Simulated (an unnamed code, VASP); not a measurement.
## SrClF (P4/nmm) in two plane-wave programs

Aim: how closely do two programs agree when they are given the same cell, functional and k mesh? The cell is taken from a series of runs on this material, whose earlier steps may have relaxed, scaled, displaced or heated it; both programs get it as it stands.

Calculated with the unnamed code; plane waves, with VASP 6.6.1 beside it; LDA.

### 1. Set-up

The structure is tetragonal, space group P4/nmm (No. 129). The conventional cell has a = 4.130 Å, b = 4.130 Å, c = 6.977 Å, α = 90.00°, β = 90.00°, γ = 90.00°. Nearest to Sr lie 4 F at 2.49 Å and 6 Cl at 3.10 to 3.88 Å. Nearest to Cl lie 6 Sr at 3.10 to 3.88 Å. F has 4 Sr at 2.49 Å nearest. Farther neighbours and most contacts between anions are not listed.

Coordinates:

```xyz
6
Lattice="4.1296 0.0000 0.0000 0.0000 4.1296 0.0000 0.0000 0.0000 6.9766" Properties=species:S:1:pos:R:3 pbc="T T T"
Sr    0.0000    2.0648    5.5778
Sr    2.0648    0.0000    1.3988
Cl    2.0648    0.0000    4.4992
Cl    0.0000    2.0648    2.4774
F     2.0648    2.0648    0.0000
F     0.0000    0.0000    0.0000
```

### 2. VASP: relaxation of cell and atoms, LDA

The relaxed volume is the usual yardstick between codes: in a stiff, nearly cubic crystal its relative difference is about their pressure difference at one cell divided by the bulk modulus.

Lines of VASP's logs that name or quote its potential files are left out.

The input, INCAR:

```
SYSTEM = SrClF
  PREC = Accurate
  ENCUT = 600
  EDIFF = 1E-7
  ISMEAR = 0
  SIGMA = 0.01
  LREAL = .False.
  LASPH = .True.
  NELM = 60
  ALGO = Normal
  ISIF = 3
  LWAVE = .False.
  LCHARG = .False.
  GGA = CA
  IBRION = 2
  NSW = 80
  EDIFFG = -0.005
```

The input, POSCAR:

```
SrClF
1.0
    4.1296268000      0.0000000000      0.0000000000
    0.0000000000      4.1296268000      0.0000000000
    0.0000000000      0.0000000000      6.9766112000
Sr Cl F
2 2 2
Direct
    0.0000000000      0.5000000000      0.7994982300
    0.5000000000      0.0000000000      0.2005017700
    0.5000000000      0.0000000000      0.6449033400
    0.0000000000      0.5000000000      0.3550966600
    0.5000000000      0.5000000000      0.0000000000
    0.0000000000      0.0000000000      0.0000000000
```

The input, KPOINTS:

```
Automatic mesh
0
Gamma
  7 7 4
  0 0 0
```

Potentials, in the order of the species: Sr_sv, Cl and F (LDA family, release 64).

Launch:

```
> mpirun -np 1 vasp_std > vasp.out
```

Numbers of over 12 decimals in the logs are rounded to 6 here.

Log:

```text
[banner, memory and clock lines left out]
POSCAR found type information on POSCAR SrClF
 POSCAR found :  3 types and       6 ions
 LDA part: xc-table for (Slater(with rela. corr.)+CA(PZ))
 , standard interpolation
 POSCAR, INCAR and KPOINTS ok, starting setup
 FFT: planning ... GRIDC
 FFT: planning ... GRID_SOFT
 FFT: planning ... GRID
 WAVECAR not read
 entering main loop
N       E                     dE             d eps       ncg     rms          rms(c)
DAV:   1     0.361135211231E+03    0.36114E+03   -0.26434E+04  1680   0.179E+03
DAV:   2    -0.107352357603E+02   -0.37187E+03   -0.36234E+03  2280   0.368E+02
DAV:   3    -0.339600420529E+02   -0.23225E+02   -0.23170E+02  2244   0.907E+01
DAV:   4    -0.348618259832E+02   -0.90178E+00   -0.90072E+00  2572   0.145E+01
DAV:   5    -0.348810348702E+02   -0.19209E-01   -0.19204E-01  2100   0.186E+00    0.216E+01
DAV:   6    -0.331225530010E+02    0.17585E+01   -0.87240E+00  1888   0.158E+01    0.172E+01
DAV:   7    -0.330426313539E+02    0.79922E-01   -0.66953E-01  2388   0.501E+00    0.671E+00
DAV:   8    -0.330171935653E+02    0.25438E-01   -0.51169E-02  2112   0.178E+00    0.809E-01
DAV:   9    -0.330167427224E+02    0.45084E-03   -0.18949E-02  2612   0.817E-01    0.454E-01
DAV:  10    -0.330166278499E+02    0.11487E-03   -0.28005E-03  1900   0.317E-01    0.152E-01
DAV:  11    -0.330166269946E+02    0.85524E-06   -0.48839E-04  1932   0.123E-01    0.843E-02
DAV:  12    -0.330166195608E+02    0.74338E-05   -0.29219E-05  2464   0.350E-02    0.271E-02
DAV:  13    -0.330166171070E+02    0.24538E-05   -0.20903E-05  2024   0.319E-02    0.508E-03
DAV:  14    -0.330166172090E+02   -0.10197E-06   -0.20112E-06  1968   0.885E-03    0.231E-03
DAV:  15    -0.330166171957E+02    0.13248E-07   -0.25544E-07  1464   0.290E-03
   1 F= -.33016617E+02 E0= -.33016617E+02  d E =-.330166E+02
[... from here on, the cycles between the ionic steps are left out ...]
   2 F= -.33134565E+02 E0= -.33134565E+02  d E =-.117947E+00
   3 F= -.33135441E+02 E0= -.33135441E+02  d E =-.118823E+00
   4 F= -.33138383E+02 E0= -.33138383E+02  d E =-.294245E-02
   5 F= -.33139787E+02 E0= -.33139787E+02  d E =-.434645E-02
   6 F= -.33139788E+02 E0= -.33139788E+02  d E =-.434717E-02
   7 F= -.33139869E+02 E0= -.33139869E+02  d E =-.811953E-04
   8 F= -.33139934E+02 E0= -.33139934E+02  d E =-.145898E-03
   9 F= -.33139935E+02 E0= -.33139935E+02  d E =-.116419E-05
       N       E                     dE             d eps       ncg     rms          rms(c)
DAV:   1    -0.331401392575E+02   -0.20448E-03   -0.71404E-03  1728   0.544E-01    0.134E-01
DAV:   2    -0.331399746061E+02    0.16465E-03   -0.85597E-04  1892   0.193E-01    0.297E-02
DAV:   3    -0.331399542835E+02    0.20323E-04   -0.38854E-05  2004   0.453E-02    0.227E-02
DAV:   4    -0.331399502314E+02    0.40522E-05   -0.14675E-05  2236   0.204E-02    0.206E-02
DAV:   5    -0.331399509974E+02   -0.76603E-06   -0.35288E-06  2496   0.105E-02    0.674E-03
DAV:   6    -0.331399506585E+02    0.33888E-06   -0.24822E-06  2908   0.903E-03    0.203E-03
DAV:   7    -0.331399506771E+02   -0.18541E-07   -0.39544E-07  1764   0.337E-03
  10 F= -.33139951E+02 E0= -.33139951E+02  d E =-.170489E-04
[... lines that VASP prints between these steps are left out, but for these:]
 ZBRENT: interpolating
 ZBRENT: accuracy reached
 reached required accuracy - stopping structural energy minimisation
```

Hardware: 1 MPI rank of an x86-64 processor (model not recorded), shared host.

Parts of OUTCAR (step 2):

```text
 ion  position               nearest neighbor table
   1  0.000  0.500  0.799-   5 2.49   6 2.49   6 2.49   5 2.49   4 3.10   3 3.11   3 3.11   3 3.11
                             3 3.11   4 3.88   2 4.04   2 4.04   2 4.04   2 4.04   2 5.10   2 5.10
   2  0.500  0.000  0.201-   5 2.49   6 2.49   5 2.49   6 2.49   3 3.10   4 3.11   4 3.11   4 3.11
                             4 3.11   3 3.88   1 4.04   1 4.04   1 4.04   1 4.04   1 5.10   1 5.10
   3  0.500  0.000  0.645-   2 3.10   1 3.11   1 3.11   1 3.11   1 3.11   2 3.88
   4  0.000  0.500  0.355-   1 3.10   2 3.11   2 3.11   2 3.11   2 3.11   1 3.88
   5  0.500  0.500  0.000-   1 2.49   2 2.49   2 2.49   1 2.49
   6  0.000  0.000  0.000-   1 2.49   2 2.49   1 2.49   2 2.49

----------------------------------------------------------------------------------------

  volume of cell :     118.9779

  direct lattice vectors                    reciprocal lattice vectors
     4.129626800  0.000000000  0.000000000     0.242152632  0.000000000  0.000000000
     0.000000000  4.129626800  0.000000000     0.000000000  0.242152632  0.000000000
     0.000000000  0.000000000  6.976611200     0.000000000  0.000000000  0.143336066

 Following reciprocal coordinates:
            Coordinates               Weight
  0.000000  0.000000  0.000000      1.000000
  0.142857  0.000000  0.000000      4.000000
  0.285714  0.000000  0.000000      4.000000
  0.428571  0.000000  0.000000      4.000000
  0.142857  0.142857  0.000000      4.000000
  0.285714  0.142857  0.000000      8.000000
[...]
23       0.3468      2.00000
     24       0.4219      2.00000
     25       7.9734      0.00000
     26       8.0190      0.00000
     27       8.7912      0.00000
     28       8.8982      0.00000

 k-point    18 :       0.2857    0.2857    0.2500
  band No.  band energies     occupation
      1     -30.7405      2.00000
      2     -30.7150      2.00000
      3     -20.0930      2.00000
      4     -19.9143      2.00000
      5     -13.3822      2.00000
      6     -13.0907      2.00000
      7     -12.9856      2.00000
      8     -12.9293      2.00000
      9     -12.7810      2.00000
     10     -12.6866      2.00000
     11     -11.5264      2.00000
     12     -11.4219      2.00000
     13      -2.7108      2.00000
     14      -2.2250      2.00000
     15      -2.0821      2.00000
     16      -1.9393      2.00000
     17      -1.7021      2.00000
     18      -1.2085      2.00000
     19      -0.9994      2.00000
     20      -0.8833      2.00000
     21      -0.3140      2.00000
     22       0.1116      2.00000
     23       0.3922      2.00000
     24       0.4346      2.00000
     25       8.3273      0.00000
     26       8.4028      0.00000
     27       8.8942      0.00000
     28       9.0928      0.00000

 k-point    19 :       0.4286    0.2857    0.2500
  band No.  band energies     occupation
      1     -30.7249      2.00000
      2     -30.7158      2.00000
      3     -20.0618      2.00000
      4     -19.9984      2.00000
      5     -13.2722      2.00000
      6     -13.1144      2.00000
      7     -13.0188      2.00000
      8     -12.9801      2.00000
      9     -12.7367      2.00000
     10     -12.7242      2.00000
     11     -11.5200      2.00000
     12     -11.4774      2.00000
     13      -2.6985      2.00000
     14      -2.4975      2.00000
     15      -1.9446      2.00000
     16      -1.8857      2.00000
     17      -1.4113      2.00000
     18      -1.2260      2.00000
     19      -1.1007      2.00000
     20      -1.0480      2.00000
     21      -0.1343      2.00000
     22       0.0069      2.00000
     23       0.3062      2.00000
     24       0.3352      2.00000
     25       8.3499      0.00000
     26       8.5540      0.00000
     27       8.9163      0.00000
     28       9.1025      0.00000

 k-point    20 :       0.4286    0.4286    0.2500
  band No.  band energies     occupation
      1     -30.7147      2.00000
      2     -30.7114      2.00000
      3     -20.0654      2.00000
      4     -20.0429      2.00000
      5     -13.1768      2.00000
      6     -13.0687      2.00000
      7     -13.0466      2.00000
      8     -13.0199      2.00000
      9     -12.6962      2.00000
     10     -12.6798      2.00000
     11     -11.6387      2.00000
     12     -11.6208      2.00000
     13      -2.7296      2.00000
     14      -2.6400      2.00000
     15      -1.7360      2.00000
     16      -1.7273      2.00000
     17      -1.3227      2.00000
     18      -1.2635      2.00000
     19      -1.1973      2.00000
     20      -1.1109      2.00000
     21      -0.0784      2.00000
     22      -0.0187      2.00000
     23       0.2592      2.00000
     24       0.2600      2.00000
     25       8.7152      0.00000
     26       8.8017      0.00000
     27       9.0534      0.00000
     28       9.1909      0.00000

 [... further k-points ...]

------------------------ aborting loop because EDIFF is reached ----------------------------------------

  FORCE on cell =-STRESS in cart. coord.  units (eV):
  Direction    XX          YY          ZZ          XY          YZ          ZX
  --------------------------------------------------------------------------------------
  augment    11.94994    11.94994    11.71841    -0.00000     0.00000    -0.00000
  -------------------------------------------------------------------------------------
  Total       -0.0099211     -0.0099211      0.0129033      0.0000000      0.0000000      0.0000000
  in kB       -0.1442274     -0.1442274      0.1875798      0.0000000      0.0000000      0.0000000
  external PRESSURE =      -0.0336250 kB  Pullay stress =       0.0000000 kB

 VOLUME and BASIS-vectors are now :
 -----------------------------------------------------------------------------
  energy-cutoff  :      600.00
  volume of cell :      110.21
      direct lattice vectors                 reciprocal lattice vectors
     4.025729463  0.000000000  0.000000000     0.248402186  0.000000000  0.000000000
     0.000000000  4.025729463  0.000000000     0.000000000  0.248402186 -0.000000000
    -0.000000000  0.000000000  6.800415991    -0.000000000  0.000000000  0.147049828

 POSITION                                       TOTAL-FORCE (eV/Angst)
 -----------------------------------------------------------------------------------
     -0.00000      2.01286      5.42283         0.000000     -0.000000     -0.001023
      2.01286      0.00000      1.37759        -0.000000      0.000000      0.001023
      2.01286      0.00000      4.37782        -0.000000      0.000000      0.001664
     -0.00000      2.01286      2.42260         0.000000     -0.000000     -0.001664
      2.01286      2.01286      0.00000        -0.000000     -0.000000      0.000000
     -0.00000      0.00000      0.00000         0.000000      0.000000      0.000000
 -----------------------------------------------------------------------------------
    total drift:                                0.000000      0.000000     -0.000000

  FREE ENERGIE OF THE ION-ELECTRON SYSTEM (eV)
  ---------------------------------------------------
  free  energy   TOTEN  =       -33.1399506771 eV

  energy  without entropy=      -33.1399506771  energy(sigma->0) =      -33.13995068

 reached required accuracy - stopping structural energy minimisation

[... 4 further parts left out ...]
```

(Continued in part 2 of 2.)

[Lines on the potential files, build, host, timing and source positions are cut from VASP's logs without a mark.]

[Logs are printed without paths, hosts, clocks, repeated set-up lines and the standing remarks that a program may print on its own settings, such as how far it seeks lower states.]

[Hosts, paths, dates, database ids (printed as entryN), source tags and the programs' standing remarks are cut or masked in the printed files.]

[VASP runs that did not converge can be left out without a line of their own.]
